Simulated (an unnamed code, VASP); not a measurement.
# Cross-check of Cu2O (Cuprite) between VASP and the unnamed code, part 2 of 3

One calculation is typed for both programs; each brings its own data sets. How far apart do they land? The cell is taken from a series of runs on this material, whose earlier steps may have relaxed, scaled, displaced or heated it; both programs get it as it stands.

VASP 6.6.1 and the unnamed code.

So far: Set-up; the unnamed code: zone-centre phonons, PBEsol.

**3. VASP: zone-centre phonons, PBEsol**

Level of this step: PBEsol, no spin polarisation; plane waves and PAW (O, Cu) (VASP).

The same cell, functional and mesh now go to VASP, with its own data sets.

Lines of VASP's logs that name or quote its potential files are left out.

The input, INCAR:

```
SYSTEM = Cu2O
PREC = Accurate
ENCUT = 600
EDIFF = 1E-08
NELM = 120
ISMEAR = 0
SIGMA = 0.01
LREAL = .FALSE.
ALGO = Normal
GGA = PS
NBANDS = 34
LASPH = .TRUE.
LORBIT = 11
LWAVE = .FALSE.
LCHARG = .FALSE.
ISIF = 2
IBRION = 8
LEPSILON = .TRUE.
GGA_COMPAT = .FALSE.
EFERMI = MIDGAP
KPAR = 2
```

The input, POSCAR:

```
Cu2O
1.0
    4.1650207364      0.0000000000      0.0000000000
    0.0000000000      4.1650207364      0.0000000000
    0.0000000000      0.0000000000      4.1650207364
O Cu
2 4
Direct
    0.0000000000      0.0000000000      0.0000000000
    0.5000000000      0.5000000000      0.5000000000
    0.2500000000      0.2500000000      0.2500000000
    0.2500000000      0.7500000000      0.7500000000
    0.7500000000      0.7500000000      0.2500000000
    0.7500000000      0.2500000000      0.7500000000
```

The input, KPOINTS:

```
Automatic mesh
0
Gamma
8 8 8
0 0 0
```

PAW data sets: O and Cu (PBE family, release 64).

Started as:

```
$ mpirun -np 2 vasp_std
```

The program printed:

```text
[banner, memory and clock lines left out]
running    2 mpi-ranks, on    1 nodes
 distrk:  each k-point on    1 cores,    2 groups
 distr:  one band on    1 cores,    1 groups

 POSCAR found type information on POSCAR O Cu
 POSCAR found :  2 types and       6 ions
|                                                                             |
|               ----> ADVICE to this user running VASP <----                  |
|                                                                             |
|     You enforced a specific xc type in the INCAR file but a different       |
|     [... a line on the potential file left out ...]
|     I HOPE YOU KNOW WHAT YOU ARE DOING!                                     |
|                                                                             |

 LDA part: xc-table for (Slater+PW92), standard interpolation
 POSCAR, INCAR and KPOINTS ok, starting setup
 FFT: planning ... GRIDC
 FFT: planning ... GRID_SOFT
 FFT: planning ... GRID
 WAVECAR not read
 entering main loop
       N       E                     dE             d eps       ncg     rms          rms(c)
DAV:   1     0.561791899977E+03    0.56179E+03   -0.27953E+04  2388   0.297E+03
DAV:   2     0.656071856403E+02   -0.49618E+03   -0.48140E+03  2396   0.513E+02
DAV:   3    -0.291724197070E+02   -0.94780E+02   -0.91019E+02  3228   0.243E+02
DAV:   4    -0.362704121257E+02   -0.70980E+01   -0.69648E+01  3586   0.729E+01
DAV:   5    -0.363648899869E+02   -0.94478E-01   -0.94114E-01  3354   0.104E+01    0.196E+01
DAV:   6    -0.335188919784E+02    0.28460E+01   -0.68859E+01  3094   0.163E+02    0.129E+01
DAV:   7    -0.298451926990E+02    0.36737E+01   -0.16427E+01  3096   0.999E+01    0.322E+00
DAV:   8    -0.299366687525E+02   -0.91476E-01   -0.19078E+00  3316   0.922E+00    0.166E+00
DAV:   9    -0.299047905857E+02    0.31878E-01   -0.93157E-02  3440   0.427E+00    0.721E-01
DAV:  10    -0.298969202909E+02    0.78703E-02   -0.50982E-02  3364   0.410E+00    0.277E-01
DAV:  11    -0.298955455258E+02    0.13748E-02   -0.70057E-03  3780   0.114E+00    0.575E-02
DAV:  12    -0.298955200682E+02    0.25458E-04   -0.77997E-04  2986   0.285E-01    0.293E-02
DAV:  13    -0.298955204390E+02   -0.37081E-06   -0.20263E-04  3200   0.202E-01    0.147E-02
DAV:  14    -0.298955172266E+02    0.32124E-05   -0.21158E-05  3332   0.994E-02    0.454E-03
DAV:  15    -0.298955169879E+02    0.23873E-06   -0.10758E-06  3516   0.157E-02    0.254E-03
DAV:  16    -0.298955169532E+02    0.34711E-07   -0.52547E-07  3190   0.555E-03    0.198E-04
DAV:  17    -0.298955169590E+02   -0.58635E-08   -0.40076E-08  2174   0.195E-03
   1 F= -.29895517E+02 E0= -.29895517E+02  d E =0.000000E+00
 Linear response reoptimize wavefunctions to high precision
DAV:   1    -0.298955169778E+02   -0.18805E-07   -0.65376E-09  1464   0.898E-04
DAV:   2    -0.298955169779E+02   -0.10550E-09   -0.12923E-09  1322   0.346E-04
DAV:   3    -0.298955169780E+02   -0.32742E-10   -0.35927E-10  1322   0.203E-04
 Linear response G [H, r] |phi>, progress :
  Direction:   1
       N       E                     dE             d eps       ncg     rms
RMM:   1    -0.159059938586E+03   -0.15906E+03   -0.53317E+02  3420   0.431E+02
RMM:   2    -0.153710173349E+03    0.53498E+01   -0.23318E+01  2972   0.861E+01
RMM:   3    -0.158498634353E+03   -0.47885E+01   -0.20306E+01  3674   0.325E+01
RMM:   4    -0.159061595724E+03   -0.56296E+00   -0.15878E+00  3589   0.672E+00
RMM:   5    -0.159100029768E+03   -0.38434E-01   -0.17499E-01  3772   0.201E+00
RMM:   6    -0.159104401098E+03   -0.43713E-02   -0.20721E-02  3854   0.559E-01
RMM:   7    -0.159105262746E+03   -0.86165E-03   -0.35003E-03  3801   0.187E-01
RMM:   8    -0.159105356631E+03   -0.93885E-04   -0.59997E-04  3867   0.724E-02
RMM:   9    -0.159105383096E+03   -0.26465E-04   -0.28253E-04  3800   0.363E-02
RMM:  10    -0.159105385984E+03   -0.28876E-05   -0.20670E-04  3768   0.247E-02
RMM:  11    -0.159105386055E+03   -0.71309E-07   -0.19104E-04  3525   0.216E-02
RMM:  12    -0.159105386175E+03   -0.12015E-06   -0.18817E-04  3245   0.213E-02
RMM:  13    -0.159105386057E+03    0.11873E-06   -0.18612E-04  3030   0.212E-02
RMM:  14    -0.159105386486E+03   -0.42963E-06   -0.19017E-04  3018   0.212E-02
 Linear response G [H, r] |phi>, progress :
  Direction:   2
       N       E                     dE             d eps       ncg     rms
RMM:   1    -0.158681467918E+03   -0.15868E+03   -0.52722E+02  3492   0.431E+02
RMM:   2    -0.156337197493E+03    0.23443E+01   -0.23404E+01  2943   0.833E+01
RMM:   3    -0.160856045751E+03   -0.45188E+01   -0.19806E+01  3693   0.322E+01
RMM:   4    -0.161422430805E+03   -0.56639E+00   -0.14510E+00  3575   0.672E+00
RMM:   5    -0.161460631821E+03   -0.38201E-01   -0.17353E-01  3792   0.216E+00
RMM:   6    -0.161465012201E+03   -0.43804E-02   -0.20024E-02  3885   0.579E-01
[...]
RMM:   6    -0.256166697842E+01   -0.26449E-02    0.16774E-04  3681   0.259E-01
RMM:   7    -0.256203012703E+01   -0.36315E-03   -0.48343E-04  3625   0.966E-02
RMM:   8    -0.256207358357E+01   -0.43457E-04   -0.60052E-05  3421   0.287E-02
RMM:   9    -0.256207798036E+01   -0.43968E-05   -0.70294E-06  3366   0.865E-03
RMM:  10    -0.256207828841E+01   -0.30805E-06   -0.12750E-06  3184   0.309E-03
RMM:  11    -0.256207831855E+01   -0.30141E-07   -0.67950E-07  2889   0.148E-03
[...]
RMM:   9    -0.203552498596E+01   -0.16674E-03   -0.24793E-05  8077   0.245E-02    0.222E-03
RMM:  10    -0.203541247770E+01    0.11251E-03   -0.23972E-06  8103   0.937E-03    0.116E-03
RMM:  11    -0.203543298179E+01   -0.20504E-04   -0.60879E-07  8238   0.309E-03    0.468E-04
RMM:  12    -0.203543747886E+01   -0.44971E-05   -0.59616E-07  7573   0.172E-03    0.891E-05
RMM:  13    -0.203544313383E+01   -0.56550E-05   -0.42372E-07  8483   0.133E-03    0.332E-05
RMM:  14    -0.203544235753E+01    0.77630E-06   -0.37134E-07  6831   0.121E-03    0.893E-06
 change of polarisation eV/A/(eV/A) component  2 :    -0.398     3.936    -0.312
 dielectric tensor                  component  2 :    -0.996    10.858    -0.781
 Linear response to external field, progress :
  Direction:   3
       N       E                     dE             d eps       ncg     rms          rms(c)
RMM:   1    -0.900996761188E+00   -0.90100E+00   -0.43877E+00  5631   0.348E+01
RMM:   2    -0.178518332979E+01   -0.88419E+00    0.18997E+00  6254   0.726E+00    0.149E+00
RMM:   3    -0.194081600273E+01   -0.15563E+00    0.41746E-01  6467   0.371E+00    0.855E-01
RMM:   4    -0.202644682157E+01   -0.85631E-01   -0.24554E-02  7296   0.227E+00    0.100E-01
RMM:   5    -0.203054873300E+01   -0.41019E-02    0.14742E-03  7361   0.947E-01    0.723E-02
RMM:   6    -0.203320230330E+01   -0.26536E-02   -0.43510E-04  6942   0.438E-01    0.340E-02
RMM:   7    -0.203513297649E+01   -0.19307E-02   -0.41284E-04  6955   0.223E-01    0.961E-03
RMM:   8    -0.203535791437E+01   -0.22494E-03   -0.25416E-04  8077   0.969E-02    0.686E-03
RMM:   9    -0.203552626032E+01   -0.16835E-03   -0.25796E-05  8069   0.246E-02    0.224E-03
RMM:  10    -0.203541253875E+01    0.11372E-03   -0.31508E-06  8079   0.946E-03    0.118E-03
RMM:  11    -0.203543328442E+01   -0.20746E-04   -0.15730E-06  8238   0.312E-03    0.474E-04
RMM:  12    -0.203543767317E+01   -0.43887E-05   -0.12292E-06  7566   0.173E-03    0.906E-05
RMM:  13    -0.203544342009E+01   -0.57469E-05   -0.17608E-06  8483   0.133E-03    0.326E-05
RMM:  14    -0.203544265914E+01    0.76095E-06   -0.17384E-06  6872   0.121E-03    0.888E-06
 change of polarisation eV/A/(eV/A) component  3 :    -0.317    -0.393     3.936
 dielectric tensor                  component  3 :    -0.793    -0.984    10.858
 Linear response DOF=           2
 Linear response progress:
  Degree of freedom:   1/  2
       N       E                     dE             d eps       ncg     rms          rms(c)
RMM:   1    -0.389370244739E+00   -0.38937E+00    0.29853E-01 15062   0.526E+00
RMM:   2    -0.362558705234E+00    0.26812E-01   -0.26083E-02  8298   0.199E+00    0.147E-01
RMM:   3    -0.364949702528E+00   -0.23910E-02   -0.98663E-03 10326   0.630E-01    0.735E-02
RMM:   4    -0.365540954553E+00   -0.59125E-03   -0.99874E-04  8896   0.343E-01    0.850E-02
RMM:   5    -0.366259970857E+00   -0.71902E-03   -0.33765E-04  8904   0.194E-01    0.172E-02
RMM:   6    -0.366313021461E+00   -0.53051E-04   -0.15174E-04 11498   0.661E-02    0.768E-03
RMM:   7    -0.366267712340E+00    0.45309E-04   -0.50745E-06 10399   0.158E-02    0.560E-03
RMM:   8    -0.366269313874E+00   -0.16015E-05   -0.13617E-06 11477   0.806E-03    0.944E-04
RMM:   9    -0.366262857918E+00    0.64560E-05   -0.33871E-07 11270   0.251E-03    0.414E-04
RMM:  10    -0.366258001336E+00    0.48566E-05   -0.14241E-07 11377   0.169E-03    0.177E-04
RMM:  11    -0.366258562490E+00   -0.56115E-06   -0.43009E-07 10098   0.846E-04    0.836E-05
RMM:  12    -0.366259115357E+00   -0.55287E-06   -0.32241E-07 11899   0.698E-04    0.199E-05
RMM:  13    -0.366259323077E+00   -0.20772E-06   -0.53200E-07 11785   0.587E-04    0.219E-05
RMM:  14    -0.366259219208E+00    0.10387E-06   -0.56037E-07 12382   0.552E-04    0.744E-06
RMM:  15    -0.366259130918E+00    0.88290E-07   -0.57704E-07 12908   0.557E-04    0.228E-06
RMM:  16    -0.366259146973E+00   -0.16055E-07   -0.57433E-07 13217   0.543E-04    0.596E-07
RMM:  17    -0.366259147579E+00   -0.60638E-09   -0.57807E-07 11524   0.541E-04    0.137E-07
RMM:  18    -0.366259147760E+00   -0.18012E-09   -0.57934E-07 10089   0.541E-04    0.438E-08
 first order change of Fermi-energy   0.16909E-03
 force on displaced ion       1 direction 1 : -20.909   0.000  -0.000
 Born effective charge ion    1 direction 1 :  -1.767   0.000   0.000
 Linear response progress:
  Degree of freedom:   2/  2
       N       E                     dE             d eps       ncg     rms          rms(c)
RMM:   1    -0.249568424108E+00   -0.24957E+00   -0.34836E-01 15917   0.733E+00
RMM:   2    -0.243209957213E+00    0.63585E-02   -0.13553E-02 12827   0.141E+00    0.165E-01
RMM:   3    -0.243719688020E+00   -0.50973E-03   -0.36867E-03 15383   0.396E-01    0.105E-01
RMM:   4    -0.244086430214E+00   -0.36674E-03   -0.42860E-04 15345   0.147E-01    0.143E-02
RMM:   5    -0.244047812746E+00    0.38617E-04   -0.38170E-05 15701   0.319E-02    0.706E-03
RMM:   6    -0.244053621675E+00   -0.58089E-05    0.62984E-07 13736   0.104E-02    0.359E-03
RMM:   7    -0.244053954817E+00   -0.33314E-06   -0.11791E-06 13346   0.102E-02    0.194E-03
RMM:   8    -0.244051969046E+00    0.19858E-05    0.22443E-07 13540   0.581E-03    0.451E-04
RMM:   9    -0.244047301963E+00    0.46671E-05    0.52209E-08 16348   0.232E-03    0.212E-04
RMM:  10    -0.244046091875E+00    0.12101E-05   -0.38858E-09 16127   0.775E-04    0.122E-04
RMM:  11    -0.244045803048E+00    0.28883E-06   -0.17434E-07 14773   0.531E-04    0.751E-05
RMM:  12    -0.244045742320E+00    0.60728E-07   -0.45974E-07 15169   0.504E-04    0.471E-05
RMM:  13    -0.244045591668E+00    0.15065E-06   -0.16059E-07 17627   0.458E-04    0.138E-05
RMM:  14    -0.244045516935E+00    0.74733E-07   -0.11160E-07 18400   0.433E-04    0.637E-06
RMM:  15    -0.244045570852E+00   -0.53917E-07   -0.26151E-07 18395   0.419E-04    0.497E-06
RMM:  16    -0.244045560098E+00    0.10754E-07   -0.20316E-07 18535   0.410E-04    0.865E-07
RMM:  17    -0.244045557929E+00    0.21691E-08   -0.20697E-07 19404   0.407E-04    0.519E-07
RMM:  18    -0.244045555288E+00    0.26409E-08   -0.20900E-07 14942   0.405E-04    0.172E-07
RMM:  19    -0.244045555499E+00   -0.21096E-09   -0.20051E-07 11695   0.405E-04    0.805E-08
 first order change of Fermi-energy   0.83518E-04
 force on displaced ion       3 direction 1 : -11.818 -10.236 -10.236
 Born effective charge ion    3 direction 1 :   0.878   0.370   0.370
 Born effective charges drift removed
 Linear response finished
```

(Continued in part 3 of 3.)

[Lines on the potential files, build, host, timing and source positions are cut from VASP's logs without a mark.]

[Logs are printed without paths, hosts, clocks, repeated set-up lines and the standing remarks that a program may print on its own settings, such as how far it seeks lower states.]

[Hosts, paths, dates, database ids (printed as entryN), source tags and the programs' standing remarks are cut or masked in the printed files.]

[VASP runs that did not converge can be left out without a line of their own.]
